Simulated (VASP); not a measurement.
# CoGe (P2_13) in VASP: single point with PBEsol

Aim: the single point of CoGe with PBEsol.

All numbers are computed with VASP 6.6.1; they aren't measurements. Logs are shortened: lines on timing, memory, paths and dates and some standing lists are left out, and cuts for length are marked.

## Step 1: The cell of the first run

The structure is cubic, space group P2_13 (No. 198). The conventional cell has a = 4.579 Å, b = 4.579 Å, c = 4.579 Å, α = 90.00°, β = 90.00°, γ = 90.00°. Co (site symmetry 3) has 7 Ge at 2.36 to 2.57 Å and 6 Co at 2.81 Å within 3.1 Å. Ge (site symmetry 3) has 7 Co at 2.36 to 2.57 Å and 6 Ge at 2.84 Å within 3.1 Å.

## Step 2: Single point, PBEsol, collinear spin, zero start

The input, INCAR:

```
  ALGO = Normal
  EDIFF = 1E-6
  ENCUT = 600
  GGA = PS
  GGA_COMPAT = F
  ISIF = 2
  ISMEAR = -1
  ISPIN = 2
  LASPH = T
  LCHARG = T
  LELF = T
  LMAXMIX = 4
  LORBIT = 11
  LREAL = F
  LVHAR = T
  LWAVE = F
  MAGMOM = 0 0 0 0 0 0 0 0
  NBANDS = 60
  NELM = 200
  NUPDOWN = 0.0
  PREC = Accurate
  SIGMA = 0.05
```

The input, KPOINTS:

```
k-points
0
Gamma
  6 6 6
```

The input, POSCAR:

```
CoGe
1.0
    4.5794746600      0.0000000000      0.0000000000
    0.0000000000      4.5794746600      0.0000000000
    0.0000000000      0.0000000000      4.5794746600
Co Ge
4 4
Direct
    0.1368306200      0.1368306200      0.1368306200
    0.3631693800      0.8631693800      0.6368306200
    0.6368306200      0.3631693800      0.8631693800
    0.8631693800      0.6368306200      0.3631693800
    0.8398082100      0.8398082100      0.8398082100
    0.6601917900      0.1601917900      0.3398082100
    0.3398082100      0.6601917900      0.1601917900
    0.1601917900      0.3398082100      0.6601917900
```

Potentials or basis: VASP PAW PBE potentials, release 64 (Co, Ge_d).

Command:

```console
> cat potpaw_PBE.64/Co/POTCAR potpaw_PBE.64/Ge_d/POTCAR > POTCAR
> mpirun -np 1 vasp_std > vasp.out
```

OUTCAR:

```text
EDIFF = 1E-6
   ENCUT = 600
   GGA = PS
   ISIF = 2
   ISMEAR = -1
   ISPIN = 2
   LASPH = T
   LORBIT = 11
   LREAL = F
   NELM = 200
   NUPDOWN = 0.0
   PREC = Accurate

 ion  position               nearest neighbor table
   1  0.137  0.137  0.137-   5 2.36   6 2.37   7 2.37   8 2.37   6 2.57   7 2.57   8 2.57   3 2.81
                             4 2.81   2 2.81   2 2.81   4 2.81   3 2.81
   2  0.363  0.863  0.637-   6 2.36   5 2.37   7 2.37   8 2.37   5 2.57   8 2.57   7 2.57   1 2.81
                             1 2.81   3 2.81   3 2.81   4 2.81   4 2.81
   3  0.637  0.363  0.863-   7 2.36   6 2.37   5 2.37   8 2.37   8 2.57   6 2.57   5 2.57   1 2.81
                             4 2.81   2 2.81   2 2.81   4 2.81   1 2.81
   4  0.863  0.637  0.363-   8 2.36   6 2.37   7 2.37   5 2.37   7 2.57   5 2.57   6 2.57   1 2.81
                             3 2.81   2 2.81   1 2.81   2 2.81   3 2.81
   5  0.840  0.840  0.840-   1 2.36   2 2.37   3 2.37   4 2.37   2 2.57   3 2.57   4 2.57   6 2.84
                             7 2.84   8 2.84   6 2.84   8 2.84   7 2.84
   6  0.660  0.160  0.340-   2 2.36   1 2.37   3 2.37   4 2.37   1 2.57   4 2.57   3 2.57   8 2.84
                             5 2.84   5 2.84   7 2.84   7 2.84   8 2.84
   7  0.340  0.660  0.160-   3 2.36   2 2.37   1 2.37   4 2.37   4 2.57   2 2.57   1 2.57   8 2.84
                             5 2.84   8 2.84   6 2.84   6 2.84   5 2.84
   8  0.160  0.340  0.660-   4 2.36   2 2.37   3 2.37   1 2.37   3 2.57   1 2.57   2 2.57   7 2.84
                             5 2.84   7 2.84   5 2.84   6 2.84   6 2.84

  LATTYP: Found a simple cubic cell.
 ALAT       =     4.5794746600

  Lattice vectors:

 A1 = (   4.5794746600,   0.0000000000,   0.0000000000)
 A2 = (   0.0000000000,   4.5794746600,   0.0000000000)
 A3 = (   0.0000000000,   0.0000000000,   4.5794746600)

Analysis of symmetry for initial positions (statically):
=====================================================================
 Subroutine PRICEL returns:
 Original cell was already a primitive cell.

 Routine SETGRP: Setting up the symmetry group for a
 simple cubic supercell.

 Subroutine GETGRP returns: Found 12 space group operations
 (whereof  3 operations were pure point group operations)
 out of a pool of 48 trial point group operations.

The static configuration has the point symmetry C_3 .
 The point group associated with its full space group is T   .

Analysis of symmetry for dynamics (positions and initial velocities):
=====================================================================
 Subroutine PRICEL returns:
 Original cell was already a primitive cell.

 Routine SETGRP: Setting up the symmetry group for a
 simple cubic supercell.

 Subroutine GETGRP returns: Found 12 space group operations
 (whereof  3 operations were pure point group operations)
 out of a pool of 48 trial point group operations.
[... 177 lines left out ...]

 E-fermi :  10.5217     XC(G=0): -13.4392

 val. band max:       10.4977647042   @ k =   0.5000   0.5000   0.0000
 cond. band min:      10.5274264742   @ k =   0.5000   0.5000   0.3333
 fundamental gap:      0.0296617700
 Fermi energy:        10.5217155764

 spin component 1

 k-point     1 :       0.0000    0.0000    0.0000
  band No.  band energies     occupation
      1     -14.2502      1.00000
      2     -14.2502      1.00000
      3     -14.2502      1.00000
      4     -14.2066      1.00000
      5     -14.2066      1.00000
      6     -14.2066      1.00000
[... 1453 lines left out ...]
     57      18.9438      0.00000
     58      18.9438      0.00000
 Fermi energy:        10.5217109983

 spin component 2

 k-point     1 :       0.0000    0.0000    0.0000
  band No.  band energies     occupation
      1     -14.2502      1.00000
      2     -14.2502      1.00000
      3     -14.2502      1.00000
      4     -14.2066      1.00000
      5     -14.2066      1.00000
      6     -14.2066      1.00000
[... 1453 lines left out ...]
     57      18.9438      0.00000
     58      18.9438      0.00000
 [bands above 58 left out]

------------------------ aborting loop because EDIFF is reached ----------------------------------------

  FORCE on cell =-STRESS in cart. coord.  units (eV):
  Direction    XX          YY          ZZ          XY          YZ          ZX
  --------------------------------------------------------------------------------------
  -------------------------------------------------------------------------------------
  Total       -0.6280797     -0.6280797     -0.6280797      0.0000000      0.0000000      0.0000000
  in kB      -10.4779996    -10.4779996    -10.4779996      0.0000000      0.0000000      0.0000000
  external PRESSURE =     -10.4779996 kB  Pullay stress =       0.0000000 kB

 VOLUME and BASIS-vectors are now :
 -----------------------------------------------------------------------------
  energy-cutoff  :      600.00
  volume of cell :       96.04
      direct lattice vectors                 reciprocal lattice vectors
     4.579474660  0.000000000  0.000000000     0.218365659  0.000000000  0.000000000
     0.000000000  4.579474660  0.000000000     0.000000000  0.218365659  0.000000000
     0.000000000  0.000000000  4.579474660     0.000000000  0.000000000  0.218365659

 POSITION                                       TOTAL-FORCE (eV/Angst)
 -----------------------------------------------------------------------------------
      0.62661      0.62661      0.62661         0.023433      0.023433      0.023433
      1.66312      3.95286      2.91635        -0.023433     -0.023433      0.023433
      2.91635      1.66312      3.95286         0.023433     -0.023433     -0.023433
      3.95286      2.91635      1.66312        -0.023433      0.023433     -0.023433
      3.84588      3.84588      3.84588        -0.003578     -0.003578     -0.003578
      3.02333      0.73359      1.55614         0.003578      0.003578     -0.003578
      1.55614      3.02333      0.73359        -0.003578      0.003578      0.003578
      0.73359      1.55614      3.02333         0.003578     -0.003578      0.003578
 -----------------------------------------------------------------------------------
    total drift:                                0.000000     -0.000000     -0.000000

  FREE ENERGIE OF THE ION-ELECTRON SYSTEM (eV)
  ---------------------------------------------------
  free  energy   TOTEN  =       -53.1342379059 eV

  energy  without entropy=      -53.1146653294  energy(sigma->0) =      -53.12445162

 total charge

# of ion       s       p       d       tot
------------------------------------------
    1        0.393   0.521   7.543   8.458
    2        0.393   0.521   7.543   8.458
    3        0.393   0.521   7.543   8.458
    4        0.393   0.521   7.543   8.458
    5        1.108   1.257  10.139  12.503
    6        1.108   1.257  10.139  12.503
    7        1.108   1.257  10.139  12.503
    8        1.108   1.257  10.139  12.503
--------------------------------------------------
tot          6.002   7.112  70.729  83.843

 magnetization (x)

# of ion       s       p       d       tot
------------------------------------------
    1       -0.000  -0.000   0.000   0.000
    2       -0.000  -0.000   0.000   0.000
    3       -0.000  -0.000   0.000   0.000
    4       -0.000  -0.000   0.000   0.000
    5       -0.000  -0.000   0.000  -0.000
    6       -0.000  -0.000   0.000  -0.000
    7       -0.000  -0.000   0.000  -0.000
    8       -0.000  -0.000   0.000  -0.000
--------------------------------------------------
tot         -0.000  -0.000   0.000  -0.000
```

OSZICAR:

```text
N       E                     dE             d eps       ncg     rms          rms(c)
DAV:   1     0.103965643894E+04    0.10397E+04   -0.40357E+04  6928   0.453E+03
DAV:   2     0.174437505601E+03   -0.86522E+03   -0.81466E+03  5760   0.101E+03
DAV:   3    -0.392576893570E+02   -0.21370E+03   -0.20252E+03  5760   0.283E+02
DAV:   4    -0.575959995583E+02   -0.18338E+02   -0.17967E+02  6380   0.940E+01
DAV:   5    -0.580882324011E+02   -0.49223E+00   -0.49060E+00  6372   0.176E+01    0.230E+01
DAV:   6    -0.626978567700E+02   -0.46096E+01   -0.56933E+01  7588   0.724E+01    0.246E+01
DAV:   7    -0.532333082512E+02    0.94645E+01   -0.30403E+01  6472   0.574E+01    0.468E+00
DAV:   8    -0.531855433785E+02    0.47765E-01   -0.21623E+00  6472   0.716E+00    0.197E+00
DAV:   9    -0.531357024145E+02    0.49841E-01   -0.14487E-01  6852   0.363E+00    0.398E-01
DAV:  10    -0.531343480388E+02    0.13544E-02   -0.16164E-02  6052   0.105E+00    0.176E-01
DAV:  11    -0.531342332009E+02    0.11484E-03   -0.13689E-03  7960   0.328E-01    0.854E-02
DAV:  12    -0.531342384600E+02   -0.52591E-05   -0.10893E-04  7228   0.104E-01    0.214E-02
DAV:  13    -0.531342381073E+02    0.35270E-06   -0.10375E-05  6460   0.328E-02    0.919E-03
DAV:  14    -0.531342379059E+02    0.20137E-06   -0.12121E-06  3204   0.113E-02
   1 F= -.53134238E+02 E0= -.53124452E+02  d E =-.195726E-01  mag=     0.0000
```

stdout:

```text
POSCAR found type information on POSCAR CoGe
 POSCAR found :  2 types and       8 ions
 scaLAPACK will be used
 -----------------------------------------------------------------------------
|                                                                             |
|                                                                             |
|     You enforced a specific xc type in the INCAR file but a different       |
|     I HOPE YOU KNOW WHAT YOU ARE DOING!                                     |
|                                                                             |
 -----------------------------------------------------------------------------

 LDA part: xc-table for (Slater+PW92), standard interpolation
 POSCAR, INCAR and KPOINTS ok, starting setup
 FFT: planning ... GRIDC
 FFT: planning ... GRID_SOFT
 FFT: planning ... GRID
 WAVECAR not read
 entering main loop
```

Wall time 6.8 min (1 thread of Oxide Virtual Turin-like, shared host); peak memory 0.4 GiB.

Results:

- Free energy: -53.1342 eV
- Pressure: -1.0 GPa
- Largest force: 0.041 eV/Å
- Net moment: 0.00 μB per cell
- Valence electrons inside the program's atomic spheres: Co 8.46; Ge 12.50

Forces on the atoms (eV/Å):
```
Co   0.023  0.023  0.023
Co  -0.023 -0.023  0.023
Co   0.023 -0.023 -0.023
Co  -0.023  0.023 -0.023
Ge  -0.004 -0.004 -0.004
Ge   0.004  0.004 -0.004
Ge  -0.004  0.004  0.004
Ge   0.004 -0.004  0.004
```

Caveat: the PAW data sets were made with another functional, which shifts forces and pressure a little; the total moment is fixed, so each spin has its own Fermi level.
